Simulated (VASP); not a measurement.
# TiS2: relaxed cell and zone-centre modes

What lattice and vibrations does TiS2 have at one level of theory? The starting structure is a measured crystal structure from the Crystallography Open Database. All runs use PBEsol.

Calculated with VASP 6.6.1; Kohn-Sham DFT with plane waves and PAW; PBEsol.

The database entry behind the starting cell is an old determination (1949), so it need not match the best structure at ambient conditions.

## Step 1: The starting structure

Symmetry: P-3m1, No. 164, trigonal system. The conventional cell has a = 3.412 Å, b = 3.412 Å, c = 5.695 Å, α = 90.00°, β = 90.00°, γ = 120.00°. Nearest to Ti lie 6 S at 2.43 Å. Nearest to S lie 3 Ti at 2.43 Å. Farther neighbours and most contacts between anions are not listed.

## Step 2: Relaxation

This run starts from the cell of an earlier relaxation, which isn't shown; the restart sets up the plane waves anew.

Contents of INCAR:

```
SYSTEM = TiS2
PREC = Accurate
ENCUT = 500
EDIFF = 1E-07
NELM = 100
ISMEAR = 0
SIGMA = 0.05
LREAL = .FALSE.
ALGO = Normal
GGA = PS
NBANDS = 18
LASPH = .TRUE.
LORBIT = 11
LWAVE = .FALSE.
LCHARG = .FALSE.
KPAR = 4
IBRION = 2
NSW = 50
ISIF = 3
EDIFFG = -0.002
```

Contents of POSCAR:

```
TiS2
1.0
    3.3478081357      0.0000000000      0.0000000000
   -1.6739040678      2.8992868925      0.0000000000
    0.0000000000      0.0000000000      5.6319093654
Ti S
1 2
Direct
    0.0000000000      0.0000000000      0.0000000000
    0.6666666667      0.3333333333      0.7465807497
    0.3333333333      0.6666666667      0.2534192503
```

Contents of KPOINTS:

```
Automatic mesh
0
Gamma
12 12 6
0 0 0
```

The projector-augmented-wave data sets are Ti_sv and S (PBE family, release 64).

Command:

```console
mpirun -np 4 vasp_std
```

What it wrote:

```text
[banner, memory and clock lines left out]
running    4 mpi-ranks, on    1 nodes
 distrk:  each k-point on    1 cores,    4 groups
 distr:  one band on    1 cores,    1 groups

 POSCAR found type information on POSCAR TiS
 POSCAR found :  2 types and       3 ions
|                                                                             |
|               ----> ADVICE to this user running VASP <----                  |
|                                                                             |
|     You enforced a specific xc type in the INCAR file but a different       |
|     [... a line on the potential file left out ...]
|     I HOPE YOU KNOW WHAT YOU ARE DOING!                                     |
|                                                                             |

 LDA part: xc-table for (Slater+PW92), standard interpolation
 POSCAR, INCAR and KPOINTS ok, starting setup
 FFT: planning ... GRIDC
 FFT: planning ... GRID_SOFT
 FFT: planning ... GRID
 WAVECAR not read
 entering main loop
       N       E                     dE             d eps       ncg     rms          rms(c)
DAV:   1     0.206747092619E+03    0.20675E+03   -0.11457E+04  3600   0.131E+03
DAV:   2    -0.337203410963E+01   -0.21012E+03   -0.20446E+03  3794   0.350E+02
DAV:   3    -0.238458983334E+02   -0.20474E+02   -0.19856E+02  5202   0.102E+02
DAV:   4    -0.246322905627E+02   -0.78639E+00   -0.78485E+00  4694   0.188E+01
DAV:   5    -0.246619440528E+02   -0.29653E-01   -0.29643E-01  5330   0.340E+00    0.151E+01
DAV:   6    -0.221591986935E+02    0.25027E+01   -0.28282E+01  4318   0.465E+01    0.103E+01
DAV:   7    -0.214004090778E+02    0.75879E+00   -0.14856E+01  4510   0.293E+01    0.586E+00
DAV:   8    -0.211874082265E+02    0.21300E+00   -0.26212E+00  4196   0.137E+01    0.242E+00
DAV:   9    -0.211383335109E+02    0.49075E-01   -0.35433E-01  4378   0.492E+00    0.645E-01
DAV:  10    -0.211386126217E+02   -0.27911E-03   -0.18258E-02  4196   0.115E+00    0.306E-01
DAV:  11    -0.211397945188E+02   -0.11819E-02   -0.87799E-03  5120   0.708E-01    0.322E-01
DAV:  12    -0.211385750955E+02    0.12194E-02   -0.38688E-03  4772   0.467E-01    0.101E-01
DAV:  13    -0.211385336788E+02    0.41417E-04   -0.33895E-04  4426   0.139E-01    0.435E-02
DAV:  14    -0.211385244844E+02    0.91944E-05   -0.49803E-05  4178   0.425E-02    0.860E-03
DAV:  15    -0.211385243174E+02    0.16700E-06   -0.22960E-06  5398   0.997E-03    0.477E-03
DAV:  16    -0.211385242161E+02    0.10126E-06   -0.42215E-07  3910   0.527E-03    0.207E-03
DAV:  17    -0.211385242595E+02   -0.43388E-07   -0.12304E-07  2318   0.195E-03
   1 F= -.21138524E+02 E0= -.21138211E+02  d E =-.211385E+02
 curvature:   0.00 expect dE= 0.000E+00 dE for cont linesearch  0.000E+00
 trial: gam= 0.00000 g(F)=  0.135E-07 g(S)=  0.379E-06 ort = 0.000E+00 (trialstep = 0.100E+01)
 search vector abs. value=  0.392E-06
 reached required accuracy - stopping structural energy minimisation
```

Elapsed: 27 s, on 4 MPI ranks of AMD EPYC 7R43, shared host; peak memory 0.76 GiB.

Lines that name or quote the potential files are left out of all logs, and their timing lines are given in words.

OUTCAR, selected parts (step 2):

```text
ion  position               nearest neighbor table
   1  0.000  0.000  0.000-   2 2.40   3 2.40   3 2.40   2 2.40   2 2.40   3 2.40
   2  0.667  0.333  0.747-   1 2.40   1 2.40   1 2.40
   3  0.333  0.667  0.253-   1 2.40   1 2.40   1 2.40

  LATTYP: Found a hexagonal cell.
 ALAT       =     3.3478081357
 C/A-ratio  =     1.6822676620

 Subroutine GETGRP returns: Found 12 space group operations
 (whereof 12 operations were pure point group operations)

The static configuration has the point symmetry D_3d.

 Found    100 irreducible k-points:

   k-points           NKPTS =    100   k-points in BZ     NKDIM =    100   number of bands    NBANDS=     18

   dimension x,y,z NGX =    24 NGY =   24 NGZ =   42
   dimension x,y,z NGXF=    48 NGYF=   48 NGZF=   84

   ENCUT  =  500.0 eV  36.75 Ry    6.06 a.u.   6.10  6.10 10.27*2*pi/ulx,y,z

   NELECT =      24.0000    total number of electrons

 k-points in reciprocal lattice and weights: Automatic mesh
   0.00000000  0.00000000  0.00000000       0.001
   0.08333333 -0.00000000  0.00000000       0.007
   0.16666667 -0.00000000  0.00000000       0.007
   0.25000000 -0.00000000  0.00000000       0.007
   0.33333333 -0.00000000  0.00000000       0.007
   0.41666667  0.00000000  0.00000000       0.007
   0.50000000 -0.00000000  0.00000000       0.003
   0.08333333  0.08333333  0.00000000       0.007
   0.16666667  0.08333333  0.00000000       0.014
[...]
0.33333333  0.25000000  0.50000000       0.014
   0.33333333  0.33333333  0.50000000       0.002

 average (electrostatic) potential at core
       1 -75.4088       2 -85.3272       3 -85.3272

 E-fermi :   5.8765

 k-point     1 :       0.0000    0.0000    0.0000
  band No.  band energies     occupation
    ...
      5      -8.0894      2.00000
      6      -6.2699      2.00000
      7       0.2244      2.00000
      8       3.1445      2.00000
      9       3.1445      2.00000
     10       5.9109      0.33038
     11       6.1104      0.00000
     12       6.1104      0.00000
     13       6.4379      0.00000
     14       6.4379      0.00000
    ...

 k-point     2 :       0.0833   -0.0000    0.0000
  band No.  band energies     occupation
    ...
      7       0.3332      2.00000
      8       2.9673      2.00000
      9       3.1753      2.00000
     10       5.3290      2.00000
     11       5.6453      2.00000
     12       5.9091      0.35674
     13       6.5653      0.00000
     14       6.8644      0.00000
     15       6.9640      0.00000
     16       9.3170      0.00000
    ...

 k-point     3 :       0.1667   -0.0000    0.0000
  band No.  band energies     occupation
    ...
      8       2.5710      2.00000
      9       3.2496      2.00000
     10       4.1113      2.00000
     11       5.1071      2.00000
     12       5.6756      2.00000
     13       6.4603      0.00000
     14       7.2666      0.00000
     15       7.2845      0.00000
     16       9.2452      0.00000
     17       9.4593      0.00000
    ...

  Total       -0.0032477     -0.0032477     -0.0015648     -0.0000000      0.0000000      0.0000000
  in kB       -0.0951886     -0.0951886     -0.0458637     -0.0000000      0.0000000      0.0000000
  external PRESSURE =      -0.0787470 kB  Pullay stress =       0.0000000 kB

  energy-cutoff  :      500.00
  volume of cell :       54.66
      direct lattice vectors                 reciprocal lattice vectors
     3.347808136  0.000000000  0.000000000     0.298702900  0.172456200  0.000000000
    -1.673904068  2.899286893  0.000000000     0.000000000  0.344912400  0.000000000
     0.000000000  0.000000000  5.631909365     0.000000000  0.000000000  0.177559676

 POSITION                                       TOTAL-FORCE (eV/Angst)
 -----------------------------------------------------------------------------------
      0.00000      0.00000      0.00000        -0.000000      0.000000      0.000000
      1.67390      0.96643      4.20468         0.000000      0.000000     -0.000374
     -0.00000      1.93286      1.42723         0.000000      0.000000      0.000374
 -----------------------------------------------------------------------------------
    total drift:                                0.000000      0.000000     -0.000000

  FREE ENERGIE OF THE ION-ELECTRON SYSTEM (eV)
  ---------------------------------------------------
  free  energy   TOTEN  =       -21.1385242595 eV

  energy  without entropy=      -21.1378976382  energy(sigma->0) =      -21.13821095

 reached required accuracy - stopping structural energy minimisation

 total charge
# of ion       s       p       d       tot
------------------------------------------
    1        2.195   6.207   1.852  10.254
    2        1.351   2.354   0.000   3.706
    3        1.351   2.354   0.000   3.706
--------------------------------------------------
tot          4.898  10.915   1.852  17.665

[... 3 further parts left out ...]
```

This run has no spin polarisation, although Ti can carry a moment. The PAW data sets were made with PBE, which is usual practice but a small mismatch for other functionals. The run keeps the 12 symmetry operations of its start, so it cannot find a distortion of lower symmetry.

The relaxed cell holds 18.222 Å³ an atom, with a = 3.348 Å (-1.9 % against the database cell) and c = 5.632 Å (-1.1 % against the database cell). Pressures at 0.985 and 1.015 times this volume, from two more relaxations that aren't shown, give a bulk modulus of 25.5 GPa.

## Step 3: Modes of the relaxed cell

Changes to INCAR since step 2:

```diff
@@ -3,3 +3,3 @@
 ENCUT = 500
-EDIFF = 1E-07
+EDIFF = 1E-08
 NELM = 100
@@ -16,5 +16,3 @@
 KPAR = 4
-IBRION = 2
-NSW = 50
-ISIF = 3
-EDIFFG = -0.002
+IBRION = 8
+ISIF = 2
```

POSCAR is that of step 2.

Contents of KPOINTS:

```
Automatic mesh
0
Gamma
14 14 8
0 0 0
```

Command:

```console
mpirun -np 4 vasp_std
```

What it wrote:

```text
[banner, memory and clock lines left out]
running    4 mpi-ranks, on    1 nodes
[...]
[... a notice as in an earlier step ...]

 LDA part: xc-table for (Slater+PW92), standard interpolation
 POSCAR, INCAR and KPOINTS ok, starting setup
[...]
entering main loop
       N       E                     dE             d eps       ncg     rms          rms(c)
DAV:   1     0.205817802590E+03    0.20582E+03   -0.11547E+04  6048   0.131E+03
DAV:   2    -0.316058620672E+01   -0.20898E+03   -0.20311E+03  6406   0.346E+02
DAV:   3    -0.238493057158E+02   -0.20689E+02   -0.20017E+02  8718   0.102E+02
DAV:   4    -0.246341874301E+02   -0.78488E+00   -0.78346E+00  7894   0.188E+01
[...]
DAV:  18    -0.211379137926E+02    0.26301E-07   -0.47394E-08  5382   0.165E-03    0.114E-03
DAV:  19    -0.211379138043E+02   -0.11701E-07   -0.40451E-08  5150   0.158E-03    0.197E-04
DAV:  20    -0.211379138071E+02   -0.27694E-08   -0.23518E-09  3606   0.309E-04
   1 F= -.21137914E+02 E0= -.21137672E+02  d E =-.483607E-03
[...]
RMM:  16    -0.992404239359E-01   -0.12878E-07    0.56618E-08 76831   0.967E-05    0.106E-06
RMM:  17    -0.992404249125E-01   -0.97663E-09   -0.11952E-07 74662   0.839E-05    0.416E-07
RMM:  18    -0.992404282571E-01   -0.33446E-08    0.46781E-08 72907   0.770E-05    0.572E-07
 first order change of Fermi-energy   0.20007E-04
 force on displaced ion       2 direction 1 :  -4.315  -0.001  -0.000
 Linear response progress:
  Degree of freedom:   4/  4
       N       E                     dE             d eps       ncg     rms          rms(c)
RMM:   1    -0.145475772586E+00   -0.14548E+00   -0.16917E-01 14871   0.208E+00
RMM:   2    -0.126109745875E+00    0.19366E-01   -0.93943E-03 12051   0.610E-01    0.177E-01
RMM:   3    -0.126502126778E+00   -0.39238E-03   -0.13016E-03 11485   0.255E-01    0.129E-01
RMM:   4    -0.126596062866E+00   -0.93936E-04   -0.67040E-04 12333   0.189E-01    0.673E-02
[...]
RMM:  16    -0.126887214026E+00   -0.42691E-07   -0.28475E-07 15802   0.127E-04    0.439E-05
RMM:  17    -0.126887201708E+00    0.12318E-07    0.16103E-07 14817   0.106E-04    0.927E-06
RMM:  18    -0.126887203208E+00   -0.15001E-08   -0.15040E-08 15467   0.859E-05    0.525E-06
 first order change of Fermi-energy   0.77391E-01
 force on displaced ion       2 direction 3 :  -0.000   0.000 -10.186
 Linear response finished
```

Wall time 20 min (4 MPI ranks); peak memory 5.4 GiB.

From OUTCAR (step 3):

```text
  Total        0.0236744      0.0236744     -0.0127103      0.0000000     -0.0000000      0.0000000
  in kB        0.6938764      0.6938764     -0.3725293      0.0000000     -0.0000000      0.0000000
  external PRESSURE =       0.3384078 kB  Pullay stress =       0.0000000 kB

 POSITION                                       TOTAL-FORCE (eV/Angst)
 -----------------------------------------------------------------------------------
      0.00000      0.00000      0.00000        -0.000000      0.000000      0.000000
      1.67390      0.96643      4.20468        -0.000000      0.000000      0.008022
     -0.00000      1.93286      1.42723         0.000000      0.000000     -0.008022
 -----------------------------------------------------------------------------------
    total drift:                                0.000000      0.000000     -0.000000

[... 1 part as in an earlier step ...]

[... 1 further part left out ...]
```

The zone-centre modes at 18.222 Å³ an atom are A2u 377.7, A1g 334.4, Eg 242.6, Eu 183.4 cm⁻¹.

## Step 4: Modes at 0.97 of that volume

Shape and positions were first relaxed at this volume, in a run that isn't shown.

INCAR is that of step 3.

Contents of POSCAR:

```
TiS2
1.0
    3.3326024904      0.0000000000      0.0000000000
   -1.6663012451      2.8861184174      0.0000000000
    0.0000000000      0.0000000000      5.5129173702
Ti S
1 2
Direct
    0.0000000000      0.0000000000      0.0000000000
    0.6666666667      0.3333333333      0.7406090936
    0.3333333333      0.6666666667      0.2593909064
```

KPOINTS is that of step 3.

Command:

```console
mpirun -np 4 vasp_std
```

What it wrote:

```text
[... set-up lines as in an earlier step ...]
 entering main loop
       N       E                     dE             d eps       ncg     rms          rms(c)
DAV:   1     0.205971726616E+03    0.20597E+03   -0.11562E+04  6048   0.132E+03
DAV:   2    -0.342224629301E+01   -0.20939E+03   -0.20388E+03  6356   0.351E+02
DAV:   3    -0.237520825825E+02   -0.20330E+02   -0.19707E+02  8632   0.102E+02
DAV:   4    -0.245505364978E+02   -0.79845E+00   -0.79688E+00  8066   0.190E+01
[...]
DAV:  17    -0.211317828116E+02   -0.79785E-07   -0.92478E-08  7806   0.160E-03    0.101E-03
DAV:  18    -0.211317827968E+02    0.14853E-07   -0.13150E-08  3860   0.897E-04    0.671E-04
DAV:  19    -0.211317828020E+02   -0.52064E-08   -0.16015E-08  3632   0.105E-03
   1 F= -.21131783E+02 E0= -.21131521E+02  d E =-.523690E-03
 Linear response reoptimize wavefunctions to high precision
DAV:   1    -0.211317828032E+02   -0.12510E-08   -0.14045E-09  5294   0.197E-04
DAV:   2    -0.211317828032E+02   -0.25466E-10   -0.66430E-11  3570   0.806E-05
 Linear response DOF=           4
 Linear response progress:
[...]
RMM:  16    -0.989770844905E-01   -0.19254E-07    0.44662E-08 75985   0.107E-04    0.930E-07
RMM:  17    -0.989770802064E-01    0.42841E-08   -0.13970E-07 73897   0.943E-05    0.799E-07
RMM:  18    -0.989770824155E-01   -0.22091E-08    0.42599E-08 71738   0.876E-05    0.644E-07
 first order change of Fermi-energy   0.24895E-04
 force on displaced ion       2 direction 1 :  -4.455  -0.001  -0.000
 Linear response progress:
  Degree of freedom:   4/  4
       N       E                     dE             d eps       ncg     rms          rms(c)
RMM:   1    -0.145307743541E+00   -0.14531E+00   -0.17062E-01 14886   0.209E+00
RMM:   2    -0.125597334191E+00    0.19710E-01   -0.94190E-03 12063   0.619E-01    0.180E-01
RMM:   3    -0.125999326694E+00   -0.40199E-03   -0.13656E-03 11501   0.261E-01    0.129E-01
RMM:   4    -0.126102099845E+00   -0.10277E-03   -0.72986E-04 12363   0.191E-01    0.684E-02
[...]
RMM:  32    -0.126401861939E+00    0.40840E-09   -0.17848E-07  9111   0.847E-05    0.190E-07
RMM:  33    -0.126401862351E+00   -0.41168E-09   -0.28892E-07  9104   0.847E-05    0.146E-07
RMM:  34    -0.126401861842E+00    0.50913E-09   -0.27090E-07  8995   0.848E-05    0.164E-07
 first order change of Fermi-energy   0.12492E+00
 force on displaced ion       2 direction 3 :   0.000   0.000 -10.634
 Linear response finished
```

Run time: 22 min. Hardware: 4 MPI ranks; peak memory 6.2 GiB; 88 min of CPU time.

(Continued in part 2 of 2.)

[Lines on the potential files, build, host, timing and source positions are cut from VASP's logs without a mark.]

[Logs are printed without paths, hosts, clocks, repeated set-up lines and the standing remarks that a program may print on its own settings, such as how far it seeks lower states.]

[Hosts, paths, dates, database ids (printed as entryN), source tags and the programs' standing remarks are cut or masked in the printed files.]
